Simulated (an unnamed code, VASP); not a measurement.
## Cross-check of CaB6 between VASP and the unnamed code

One calculation is typed for both programs; each brings its own data sets. How far apart do they land? The structure shown comes from an earlier run, which isn't shown and may have moved the atoms alone.

Program: the unnamed code. Level of theory: plane waves, with VASP 6.6.1 beside it; LDA. Results are calculated unless marked as measured.

### 1. The structure

The structure is cubic, space group Pm-3m (No. 221). Conventional cell: a = 4.089 Å, b = 4.089 Å, c = 4.089 Å, α = 90.00°, β = 90.00°, γ = 90.00°. Nearest to Ca lie 24 B at 3.01 Å. B has 6 B at 1.65 to 2.44 Å and 4 Ca at 3.01 Å nearest. Farther neighbours are not listed.

### 2. The unnamed code: elastic constants, LDA

The unnamed code runs on its PAW soft_1 files.

Elastic constants are differences of stresses under small strains, so they test the stress and the mesh.

input.yaml reads:

```yaml
crystal:
  lattice:
    - [4.0887529964, 0.0, 0.0]
    - [0.0, 4.0887529964, 0.0]
    - [0.0, 0.0, 4.0887529964]
  atoms:
    - { symbol: Ca, position: [0.5, 0.5, 0.5] }
    - { symbol: B, position: [0.0, 0.0, 0.298262731] }
    - { symbol: B, position: [0.0, 0.0, 0.701737269] }
    - { symbol: B, position: [0.298262731, 0.0, 0.0] }
    - { symbol: B, position: [0.701737269, 0.0, 0.0] }
    - { symbol: B, position: [0.0, 0.298262731, 0.0] }
    - { symbol: B, position: [0.0, 0.701737269, 0.0] }
kpoints:
  mp_grid: { grid: [12, 12, 12] }
hamiltonian:
  xc: lda
  pseudopotentials: { kind: paw, paw: { folder: soft_1 }, xc_functional: pbe }
scf:
  occupations: { method: gaussian, width: 0.01 }
output:
  forces: true
  stress: true
  eigenvalues: true
elastic:
  mode: relaxed_ion
  stencil: two_point
```

The run is started by

```console
> dft run input.yaml --threads 4 --pin off --max-ram 8192MiB --backend cpu --events-out ev --progress --plain --runs-dir out
```

Numbers of over 12 decimals in the logs are rounded to 6 here.

What it wrote:

```text
Engine: dft, x86_64-unknown-linux-gnu
Pseudopotentials: kind: paw
Pseudopotential: Ca, paw, valence charge 10, recommended cutoff 420 eV (normal), soft_1/Ca.paw
Pseudopotential: B, paw, valence charge 3, recommended cutoff 420 eV (normal), soft_1/B.paw
Functional definition: SPW92
  exchange = slater_x
  correlation = pw_c
Crystal: 7 atoms, lattice volume = 68.355 Å³
Basis set: ecut = 420 eV, 1357 PW (Γ)
Bands: 21, of which v1, the nominal top of the filled ones, is band 14 counted from 1 (13 counted from 0)
Symmetry: 48 space group operations
Space group: Pm-3m (ITA 221), of the structure as read, at distance tolerance 4.1e-5 Å
k-points: 84 of 1728
Non-local potential: Ca, projectors of the file, l = 0: 3, l = 1: 2, l = 2: 2
Non-local potential: B, projectors of the file, l = 0: 2, l = 1: 2, l = 2: 1
PAW form: soft (Blöchl's): semilocal exchange-correlation on the pseudo side does not see the compensation charge
PAW frozen core: Ca, regenerated for the run's functional, and the local potential with it (the file was generated under x = pbe(κ = 0.804, μ = 0.219515), c = pbe(β = 0.066725))
PAW frozen core: B, regenerated for the run's functional, and the local potential with it (the file was generated under x = pbe(κ = 0.804, μ = 0.219515), c = pbe(β = 0.066725))
PAW one-centre angular grid: Ca, 110 points (default); XC on 64 Gauss nodes
PAW one-centre angular grid: B, 110 points (default); XC on 64 Gauss nodes
Initial density: superposition of atomic densities (chi_scale 0.1, normalization cell, long waves kept (reshape's long-wave potential 0.00 eV rms))
Initial wavefunctions: pseudopotential atomic-orbital guess
Functional: x = slater, c = lda
SCF iter   1: F=—  HF=-2677.430028 eV  |F-HF|=—  |Δ(HF+E_count)|=         —  Δρ=8.47e-2  dr2=9.21e0  ethr=3.10e-3  ⟨swp⟩=7.8  Hψ=10823  notcnv=0
preconditioner: auto → Resta (q_TF=auto, 2.351 Å⁻¹)  ε∞=3.4  [insulator: Δε(μ)=1.318 eV  Ē_g=14.641 eV  σ=0.010 eV  W_gap=1.00  n_scr=18 (ndim 8)  ℏωp=22.9 eV  f_vac=0.000  D(μ)=0.00/eV (n_scr^D=0)  ε∞_Penn≈3.4]
SCF iter   2: F=—  HF=-2674.706045 eV  |F-HF|=—  |Δ(HF+E_count)|=    2.72e0  Δρ=3.82e-2  dr2=1.76e0  ethr=3.10e-3  ⟨swp⟩=3.0  Hψ=3926  notcnv=0  defer=144
SCF iter   3: F=—  HF=-2674.092322 eV  |F-HF|=—  |Δ(HF+E_count)|=   6.14e-1  Δρ=4.94e-3  dr2=1.66e-2  ethr=3.10e-3  ⟨swp⟩=3.1  Hψ=3226  notcnv=0  defer=144
SCF iter   4: F=—  HF=-2674.090446 eV  |F-HF|=—  |Δ(HF+E_count)|=   1.88e-3  Δρ=1.34e-3  dr2=2.16e-3  ethr=5.94e-5  ⟨swp⟩=3.9  Hψ=4242  notcnv=0  defer=144
SCF iter   5: F=—  HF=-2674.090078 eV  |F-HF|=—  |Δ(HF+E_count)|=   3.68e-4  Δρ=2.89e-4  dr2=5.01e-5  ethr=7.70e-6  ⟨swp⟩=3.4  Hψ=3201  notcnv=0  defer=143
SCF iter   6: F=—  HF=-2674.090090 eV  |F-HF|=—  |Δ(HF+E_count)|=   1.18e-5  Δρ=5.74e-5  dr2=1.73e-6  ethr=1.79e-7  ⟨swp⟩=2.0  Hψ=3154  notcnv=0  defer=143
SCF iter   7: F=—  HF=-2674.090091 eV  |F-HF|=—  |Δ(HF+E_count)|=   1.32e-6  Δρ=6.72e-6  dr2=3.80e-8  ethr=6.16e-9  ⟨swp⟩=2.3  Hψ=2304  notcnv=0  defer=143
SCF iter   8: F=—  HF=-2674.090091 eV  |F-HF|=—  |Δ(HF+E_count)|=   1.74e-9  Δρ=5.57e-7  dr2=2.79e-10  ethr=1.36e-10  ⟨swp⟩=2.3  Hψ=2553  notcnv=0  defer=143
SCF iter   9: F=—  HF=-2674.090091 eV  |F-HF|=—  |Δ(HF+E_count)|=  1.64e-11  Δρ=5.84e-8  dr2=4.80e-12  ethr=9.98e-13 (applied; sched 1.00e-12)  ⟨swp⟩=2.7  Hψ=2815  notcnv=0  defer=143
SCF iter  10: F=-2674.090091 eV  HF=-2674.090091 eV  |F-HF|=9.09e-13  |Δ(HF+E_count)|=  2.27e-12  Δρ=6.07e-9  dr2=3.48e-14  ethr=1.00e-12  ⟨swp⟩=10.0  Hψ=10289  notcnv=0
SCF 1 converged in 10 iterations: F = -2674.090091 eV  dr2 = 3.48e-14
  greatest PAW one-centre occupation: 0.995 electrons in one spin orbital (limit 2), on the Ca atom at site 0 (counted from 0), in its partial waves of l = 0
relax step   1: F+E_penalty+E_count = -2674.09009142 eV  Δ(F+E_penalty+E_count) = +0.000e0 eV  max|allowed force component| = 7.176e-4 eV/Å  Δτ_max = 0.0000 Å  (10 SCF iters, accepted)
[...]
relax step   1: F+E_penalty+E_count = -2674.09002282 eV  Δ(F+E_penalty+E_count) = +0.000e0 eV  max|allowed force component| = 2.462e-2 eV/Å  Δτ_max = 0.0000 Å  (7 SCF iters, accepted)
[...]
relax step   2: F+E_penalty+E_count = -2674.09006928 eV  Δ(F+E_penalty+E_count) = -4.646e-5 eV  max|allowed force component| = 9.120e-5 eV/Å  Δτ_max = 0.0009 Å  (6 SCF iters, accepted)
[...]
relax step   3: F+E_penalty+E_count = -2674.09006928 eV  Δ(F+E_penalty+E_count) = -2.478e-10 eV  max|allowed force component| = 1.764e-5 eV/Å  Δτ_max = 0.0000 Å  (4 SCF iters, accepted)
iter 1 solved again at ethr=1.00e-12 eV; its pass at ethr=3.10e-3 eV (dr2=1.30e-14 eV) is discarded
SCF iter   1: F=—  HF=-2674.090069 eV  |F-HF|=—  |Δ(HF+E_count)|=         —  Δρ=3.61e-9  dr2=9.92e-15  ethr=1.00e-12  ⟨swp⟩=2.2  Hψ=32173  notcnv=0
SCF iter   2: F=-2674.090069 eV  HF=-2674.090069 eV  |F-HF|=4.55e-13  |Δ(HF+E_count)|=  9.09e-13  Δρ=1.82e-9  dr2=2.51e-15  ethr=1.00e-12  ⟨swp⟩=4.3  Hψ=19925  notcnv=0
SCF 20 converged in 2 iterations: F = -2674.090069 eV  dr2 = 2.51e-15
SCF converged after 8 iterations
Free energy (F): -2674.090091 eV
Harris-Foulkes:  -2674.090091 eV  (|F-HF|=0.00e0)
Internal energy: -2674.090091 eV  (E = F + TS)
E sigma→0 (E₀):  -2674.090091 eV
Fermi energy:    8.496776 eV
--- Per-component energies (eV) ---
  E_band       = -85.175367
  E_kinetic    = 562.534451
  E_local      = -835.705101  (includes V_loc(G=0)·N_el)
  E_nonlocal   = 144.201103
  E_hartree    = 264.822069
  E_xc         = -325.657798
  E_vxc        = -393.567990  (∫ρ·V_xc dr)
  E_paw        = -1256.543908  (= ΣΔE_a)
  E_vpaw       = -92.282016  (= ΣTr[D̂ρ^β])
  E_aug_tail   = 0.000047  (compensation charges beyond the density's cutoff)
  E_ewald      = -1228.299127
  E_core_change = 0.558172  (= ΣΔE_core)
  E_smearing   = -0.000000  (= −TS)
  E_closure    = 0.000000  (closes the sum)
  Σ components = -2674.090091   (vs F -2674.090091, Δ=0.00e0)
--- Forces (eV/Å), atoms counted from 1 ---
  atom   1  Ca     0.00000000    -0.00000000     0.00000000
  atom   2  B     -0.00000000    -0.00000000     0.00000002
  atom   3  B      0.00000000     0.00000000    -0.00000002
  atom   4  B      0.00000002    -0.00000000    -0.00000000
  atom   5  B     -0.00000002     0.00000000     0.00000000
  atom   6  B      0.00000000     0.00000002    -0.00000000
  atom   7  B     -0.00000000    -0.00000002     0.00000000
  max |Σ_I F_I| component: 4.63e-18 eV/Å
--- Stress (GPa, compression-positive) ---
       -0.002548       0.000000       0.000000
        0.000000      -0.002548       0.000000
       -0.000000       0.000000      -0.002548
  P = ⅓ Tr σ = -0.0025 GPa (-0.025 kbar)
--- Band table (eV; the first three rows and the last of 84) ---
  k-point 0: bands = [... 10 lower, 3.2874, 8.1590, 8.1590, 8.1590, 11.3847, 11.3847, 11.3847, 11.8445, ... 3 higher]
  k-point 1: bands = [... 10 lower, 3.6364, 7.9433, 7.9433, 8.1831, 10.7325, 11.6258, 11.6258, 11.8973, ... 3 higher]
  k-point 2: bands = [... 10 lower, 4.3776, 7.4605, 7.4605, 8.2515, 9.9592, 12.0468, 12.0552, 12.0552, ... 3 higher]
  k-point 83: bands = [... 10 lower, 4.0310, 7.4084, 7.4084, 7.4084, 12.7768, 13.2985, 13.2985, 13.4559, ... 3 higher]
--- Elastic constants: 2 strain directions × 2 members + reference (group order 48) ---
  dense FFT box of the reference and of every strained cell: 30×30×30
  strains applied: 11, 23; error gains: componentwise 1.00 (the most a stress slope's error grows in a printed constant), spectral 1.73 (1 for all six strains in a standard setting)
  reference relaxed by the batch: 3 steps; max|allowed force component| 7.18e-4 eV/Å at the deck's positions, 4.39e-7 at the last accepted step, 2.42e-8 by the solve of record
  largest displacement 1.0e-5 Å; the constants are those of the deck's cell at these positions:
  atoms:
    - { symbol: Ca, position: [0.5, 0.5, 0.5] }
    - { symbol: B, position: [0, 0, 0.298260] }
    - { symbol: B, position: [0, 0, 0.701740] }
    - { symbol: B, position: [0.298260, 0, 0] }
    - { symbol: B, position: [0.701740, 0, 0] }
    - { symbol: B, position: [0, 0.298260, 0] }
    - { symbol: B, position: [0, 0.701740, 0] }
  C = ∂σ_k/∂η_j (tension-positive GPa; Voigt order 11 22 33 23 13 12):
       463.147      9.391      9.391     -0.000     -0.000     -0.000
         9.391    463.147      9.391     -0.000     -0.000     -0.000
         9.391      9.391    463.147     -0.000     -0.000     -0.000
         0.000      0.000     -0.000     39.823      0.000      0.000
        -0.000     -0.000      0.000     -0.000     39.823     -0.000
         0.000     -0.000      0.000      0.000      0.000     39.823
  reference stress σ⁰ (GPa):      0.003      0.003      0.003     -0.000      0.000     -0.000
  C* (energy form; C + prestress term) asymmetry max|C*_kj − C*_jk| = 7.105e-15 GPa — a small one proves nothing (zero by symmetry where the batch's group is 432, −43m or m−3m); a large one is finite-difference/SCF noise where every solve meets its electron count
  moduli (Voigt/Reuss/Hill, GPa): K = 160.64/160.64/160.64   G = 114.64/59.42/87.03   E = 221.16   ν = 0.271
  mechanically stable: yes (min eigenvalue of sym C = 39.82 GPa)
  strain η (Voigt 11):  stress-route row diagonal C_11 = 463.15 GPa, energy-path curvature d²(F+E_count+ΔE)/dδ²/Ω₀ = 463.20 GPa
         δ    σ_11 (GPa)             F (eV)   n_scf  n_hpsi   n_pw
    -2.000e-3      -0.9289       -2674.0897108       2   36081   1357   relax 3 steps, max|allowed force component| 2.35e-5 eV/Å
     2.000e-3       0.9237       -2674.0897117       2   36119   1357   relax 3 steps, max|allowed force component| 1.50e-6 eV/Å
  strain η (Voigt 23):  stress-route row diagonal C_44 = 39.82 GPa, energy-path curvature d²(F+E_count+ΔE)/dδ²/Ω₀ = 39.82 GPa
         δ    σ_23 (GPa)             F (eV)   n_scf  n_hpsi   n_pw
    -2.000e-3      -0.0796       -2674.0900693       2   57150   1357   relax 3 steps, max|allowed force component| 2.60e-5 eV/Å
     2.000e-3       0.0796       -2674.0900693       2   56982   1357   relax 3 steps, max|allowed force component| 1.76e-5 eV/Å
```

The job ended after 2.4 min (4 threads of Intel Xeon at 2.50GHz (Skylake/Cascade Lake), shared host; peak memory 0.68 GiB).

In the SCF lines HF is the Harris–Foulkes energy and dr2 the Hartree energy of the density residual, in eV; the loop may stop once dr2 is under the threshold and the program's other checks hold. Hψ counts applications of the Hamiltonian.

(Continued in part 2 of 2.)

[Lines on the potential files, build, host, timing and source positions are cut from VASP's logs without a mark.]

[Logs are printed without paths, hosts, clocks, repeated set-up lines and the standing remarks that a program may print on its own settings, such as how far it seeks lower states.]

[Hosts, paths, dates, database ids (printed as entryN), source tags and the programs' standing remarks are cut or masked in the printed files.]

[VASP runs that did not converge can be left out without a line of their own.]
